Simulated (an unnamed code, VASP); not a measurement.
# SbPt: VASP beside the unnamed code, part 2 of 2

Aim: how closely do two programs agree when they are given the same cell, functional and k mesh? The cell is taken from a series of VASP runs on this material, whose earlier steps may have relaxed, scaled or displaced it; both programs get it as it stands.

VASP 6.6.1 and the unnamed code.

So far: The starting structure; VASP: relaxation of cell and atoms, LDA.

### Step 3. The unnamed code: relaxation of cell and atoms, LDA

Level of this step: the unnamed code beside VASP: Kohn-Sham DFT, plane waves, LDA (unnamed code).

The unnamed code runs on its default PAW (the set named soft_2) files.

The same cell, functional (in two slightly different forms), mesh and smearing now go to the unnamed code, which takes its cutoff from its data sets.

input.yaml

```yaml
crystal:
  lattice:
    - [4.1399838568, 0.0, 0.0]
    - [-2.0699919283, 3.5853311912, 0.0]
    - [0.0, 0.0, 5.4538004018]
  atoms:
    - { symbol: Pt, position: [0.0, 0.0, 0.5] }
    - { symbol: Pt, position: [0.0, 0.0, 0.0] }
    - { symbol: Sb, position: [0.6666666667, 0.3333333333, 0.75] }
    - { symbol: Sb, position: [0.3333333333, 0.6666666667, 0.25] }
hamiltonian:
  xc: lda
  pseudopotentials: { kind: paw }
kpoints:
  mp_grid: { grid: [9, 9, 6] }
scf:
  occupations: { method: gaussian, width: 0.05 }
relax:
  f_tol: 0.01
  max_steps: 60
  cell: { stress_tol: 0.05 }
output:
  forces: true
  stress: true
  write_density: true
  write_potential: true
  elf: true
  volumetric_format: npy
```

Command:

```sh
$ dft run input.yaml --threads 4 --pin off --max-ram 9216MiB --backend cpu --events-out ev --progress --plain --runs-dir out
```

Numbers of over 12 decimals in the logs are rounded to 6 here.

The program printed:

```text
Engine: dft, aarch64-unknown-linux-gnu
Pseudopotentials: kind: paw
Pseudopotential: Pt, paw, valence charge 18, recommended cutoff 420 eV (normal), Pt.paw
Pseudopotential: Sb, paw, valence charge 15, recommended cutoff 420 eV (normal), Sb.paw
Functional definition: SPW92
  exchange = slater_x
  correlation = pw_c
Crystal: 4 atoms, lattice volume = 80.952 Å³
Basis set: ecut = 420 eV, 1567 PW (Γ)
Bands: 40, of which v1, the nominal top of the filled ones, is band 33 counted from 1 (32 counted from 0)
Symmetry: 24 space group operations
Space group: P63/mmc (ITA 194), of the structure as read, at distance tolerance 4.3e-5 Å
k-points: 48 of 486
Non-local potential: Pt, projectors of the file, l = 0: 3, l = 1: 2, l = 2: 2, l = 3: 1
Non-local potential: Sb, projectors of the file, l = 0: 2, l = 1: 2, l = 2: 2, l = 3: 2
PAW form: soft (Blöchl's): semilocal exchange-correlation on the pseudo side does not see the compensation charge
PAW frozen core: Pt, regenerated for the run's functional, and the local potential with it (the file was generated under x = pbe(κ = 0.804, μ = 0.219515), c = pbe(β = 0.066725))
PAW frozen core: Sb, regenerated for the run's functional, and the local potential with it (the file was generated under x = pbe(κ = 0.804, μ = 0.219515), c = pbe(β = 0.066725))
PAW one-centre angular grid: Pt, 590 points (default); XC on 64 Gauss nodes
PAW one-centre angular grid: Sb, 590 points (default); XC on 64 Gauss nodes
Initial density: superposition of atomic densities (neutral atoms: chi_scale 0, normalization atom), corrected by the library's trained network
Initial wavefunctions: pseudopotential atomic-orbital guess
Functional: x = slater, c = lda
SCF iter   1: F=—  HF=-37163.278468 eV  |F-HF|=—  |Δ(HF+E_count)|=         —  Δρ=8.11e-3  dr2=2.30e-2  ethr=1.77e-3  ⟨swp⟩=6.5  Hψ=7657  notcnv=0  defer=1
preconditioner: auto → LDOS  [insulator: Δε(μ)=0.053 eV  Ē_g=18.560 eV  σ=0.050 eV  W_gap=0.51  n_scr=22 (ndim 8)  ℏωp=29.2 eV  f_vac=0.014  D(μ)=1.69/eV (n_scr^D=8)  ε∞_Penn≈3.5  β→1.0]
SCF iter   2: F=—  HF=-37163.273385 eV  |F-HF|=—  |Δ(HF+E_count)|=   5.08e-3  Δρ=2.34e-3  dr2=3.46e-3  ethr=3.48e-5  ⟨swp⟩=2.0  Hψ=3729  notcnv=0  defer=77
SCF iter   3: F=—  HF=-37163.271596 eV  |F-HF|=—  |Δ(HF+E_count)|=   1.79e-3  Δρ=7.93e-4  dr2=3.65e-4  ethr=5.25e-6  ⟨swp⟩=2.0  Hψ=3008  notcnv=0  defer=77
SCF iter   4: F=—  HF=-37163.271407 eV  |F-HF|=—  |Δ(HF+E_count)|=   1.89e-4  Δρ=1.22e-4  dr2=7.60e-6  ethr=5.53e-7  ⟨swp⟩=2.0  Hψ=3008  notcnv=0  defer=77
SCF iter   5: F=—  HF=-37163.271404 eV  |F-HF|=—  |Δ(HF+E_count)|=   2.41e-6  Δρ=2.83e-5  dr2=6.80e-7  ethr=1.15e-8  ⟨swp⟩=2.0  Hψ=2989  notcnv=0  defer=77
SCF iter   6: F=-37163.271404 eV  HF=-37163.271404 eV  |F-HF|=9.46e-11  |Δ(HF+E_count)|=   1.67e-7  Δρ=3.84e-6  dr2=5.93e-9  ethr=1.52e-10  ⟨swp⟩=8.9  Hψ=11603  notcnv=0
SCF 1 converged in 6 iterations: F = -37163.271404 eV  dr2 = 5.93e-9
  greatest PAW one-centre occupation: 1.000 electrons in one spin orbital (limit 2), on the Pt atom at site 1 (counted from 0), in its partial waves of l = 0
relax step   1: F+E_penalty+E_count = -37163.27140421 eV  Δ(F+E_penalty+E_count) = +0.000e0 eV  max|allowed force component| = 1.619e-17 eV/Å  Δτ_max = 0.0000 Å  P = -0.276 GPa  Ω = 80.952 Å³  (6 SCF iters, dr2 threshold 1.00e-7 eV, accepted)
[...]
relax step   2: F+E_penalty+E_count = -37163.27121926 eV  Δ(F+E_penalty+E_count) = +1.850e-4 eV  max|allowed force component| = 3.325e-17 eV/Å  Δτ_max = 0.0000 Å  P = +0.543 GPa  Ω = 80.530 Å³  energy of the carried Pulay correction = +1.572e-4 eV  (4 SCF iters, dr2 threshold 3.76e-7 eV, rejected (line search))
[...]
relax step   3: F+E_penalty+E_count = -37163.27160633 eV  Δ(F+E_penalty+E_count) = -2.021e-4 eV  max|allowed force component| = 1.026e-17 eV/Å  Δτ_max = 0.0000 Å  P = +0.001 GPa  Ω = 80.810 Å³  energy of the carried Pulay correction = +5.271e-5 eV  (6 SCF iters, accepted)
[...]
relax step   4: F+E_penalty+E_count = -37163.27155680 eV  Δ(F+E_penalty+E_count) = +4.953e-5 eV  max|allowed force component| = 1.793e-17 eV/Å  Δτ_max = 0.0000 Å  P = +0.002 GPa  Ω = 80.810 Å³  stress off target by 7.91e-3 GPa  SCF on the basis re-selected at this cell (its energy is not comparable with the rows above)  (3 SCF iters)
basis re-selected at this cell: Δ(F+E_penalty+E_count) = +4.953e-5 eV, ΔP = +0.000 GPa vs the last step (what re-selecting the basis moved, of the pressure what is left beyond the Pulay correction that the steps carried, after the strain that the cell walked since its last selection, with what the two solves' SCF thresholds leave and, on support functions, any second-order correction that the steps lacked; it is no m [...]
SCF converged after 3 iterations
Free energy (F): -37163.271557 eV
Harris-Foulkes:  -37163.271557 eV  (|F-HF|=1.46e-11)
Internal energy: -37163.269598 eV  (E = F + TS)
E sigma→0 (E₀):  -37163.270578 eV
Entropy (-TS):   -0.001958 eV (-0.490 meV/atom)
Fermi energy:    16.483714 eV
--- Per-component energies (eV) ---
  E_band       = -675.969109
  E_kinetic    = 1702.410762
  E_local      = -6696.589262  (includes V_loc(G=0)·N_el)
  E_nonlocal   = 1149.946706
  E_hartree    = 2780.794294
  E_xc         = -800.232060
  E_vxc        = -805.118622  (∫ρ·V_xc dr)
  E_paw        = -27213.064269  (= ΣΔE_a)
  E_vpaw       = -1588.207279  (= ΣTr[D̂ρ^β])
  E_aug_tail   = 0.000350  (compensation charges beyond the density's cutoff)
  E_ewald      = -8088.581504
  E_core_change = 2.045386  (= ΣΔE_core)
  E_smearing   = -0.001958  (= −TS)
  E_closure    = -0.000000  (closes the sum)
  Σ components = -37163.271557   (vs F -37163.271557, Δ=0.00e0)
--- Forces (eV/Å), atoms counted from 1 ---
  atom   1  Pt     0.00000000    -0.00000000    -0.00000000
  atom   2  Pt    -0.00000000     0.00000000    -0.00000000
  atom   3  Sb    -0.00000000     0.00000000    -0.00000000
  atom   4  Sb     0.00000000    -0.00000000     0.00000000
  max |Σ_I F_I| component: 2.31e-18 eV/Å
--- Stress (GPa, compression-positive) ---
        0.006549       0.000000       0.000000
        0.000000       0.006549      -0.000000
        0.000000      -0.000000      -0.007914
  P = ⅓ Tr σ = 0.0017 GPa (0.017 kbar)
--- Band table (eV; the first three rows and the last of 48) ---
  k-point 0: bands = [... 29 lower, 14.3537, 16.3677, 16.3677, 17.3122, 18.8106, 18.8560, 20.0821, 20.0821, ... 3 higher]
  k-point 1: bands = [... 29 lower, 13.9854, 16.5208, 16.8872, 16.8872, 17.8291, 19.4888, 19.9598, 19.9598, ... 3 higher]
  k-point 2: bands = [... 29 lower, 13.3788, 15.3875, 16.3687, 17.8688, 17.8688, 19.5570, 19.5570, 20.5486, ... 3 higher]
  k-point 47: bands = [... 29 lower, 13.0012, 14.2951, 14.2951, 14.7144, 14.7144, 20.7520, 20.7520, 22.1149, ... 3 higher]
--- Relaxed structure (3 steps of the walk, 2 accepted, 1 SCFs on fresh bases) ---
  F+E_penalty+E_count = -37163.27155680 eV   max|allowed force component| = 1.793e-17 eV/Å   (the final SCF, on the basis selected at the relaxed cell)
  cell:  # Å, volume = 80.8101 Å³
    - [4.138810, -5.771880806689549e-11, -1.1250812532442724e-19]
    - [-2.069405, 3.584314, 0]
    - [-1.482123796440027e-19, 0, 5.447337]
  atoms:
    - { symbol: Pt, position: [0, 0, 0.500000] }
    - { symbol: Pt, position: [0, 0, 0] }
    - { symbol: Sb, position: [0.666667, 0.333333, 0.750000] }
    - { symbol: Sb, position: [0.333333, 0.666667, 0.250000] }
```

Wall time 7.1 s (4 threads of Arm Neoverse V1, shared host); peak memory 0.48 GiB.

### Step 4. Differences

Known differences besides the potentials themselves: the two LDA forms differ slightly; both relaxations stop at a tolerance, which leaves soft axes loose, and VASP keeps its plane-wave basis; the data sets hold 66 valence electrons in the unnamed code (default PAW (the set named soft_2) files) and 30 in VASP; the cutoff is 420 eV in the unnamed code and 450 eV in VASP; VASP's log shows a relativistic correction to its local exchange, the unnamed code's none; the unnamed code adds a Pulay correction to the stress that steers its cell, VASP none. Total energies have different zeros and are not compared.

The two programs side by side:

| quantity | unnamed code | VASP | difference |
| --- | --- | --- | --- |
| volume (Å³) | 80.81 | 80.98 | -0.21 % |
| edge a after relaxation, in the typed setting (Å) | 4.139 | 4.140 | -0.04 % |
| edge c after relaxation, in the typed setting (Å) | 5.447 | 5.455 | -0.13 % |

The walks stopped with 0.00 GPa left in the unnamed code and -0.01 GPa in VASP; each walk ends within a tolerance, so the volume difference is uncertain by about these residues over the bulk modulus, most in soft cells.

### Step 5. Results

| Item | Value |
| --- | --- |
| difference in volume (relaxation of cell and atoms, LDA) | -0.21 % |

In words: The difference in volume is -0.21 % (relaxation of cell and atoms, LDA), within the 1.2 % picked in this series as the mark of a large difference, as far as the stopping tolerances let one tell. How closely two codes agree says nothing of how well the functional describes the real material.

[Lines on the potential files, build, host, timing and source positions are cut from VASP's logs without a mark.]

[Logs are printed without paths, hosts, clocks, repeated set-up lines and the standing remarks that a program may print on its own settings, such as how far it seeks lower states.]

[Hosts, paths, dates, database ids (printed as entryN), source tags and the programs' standing remarks are cut or masked in the printed files.]
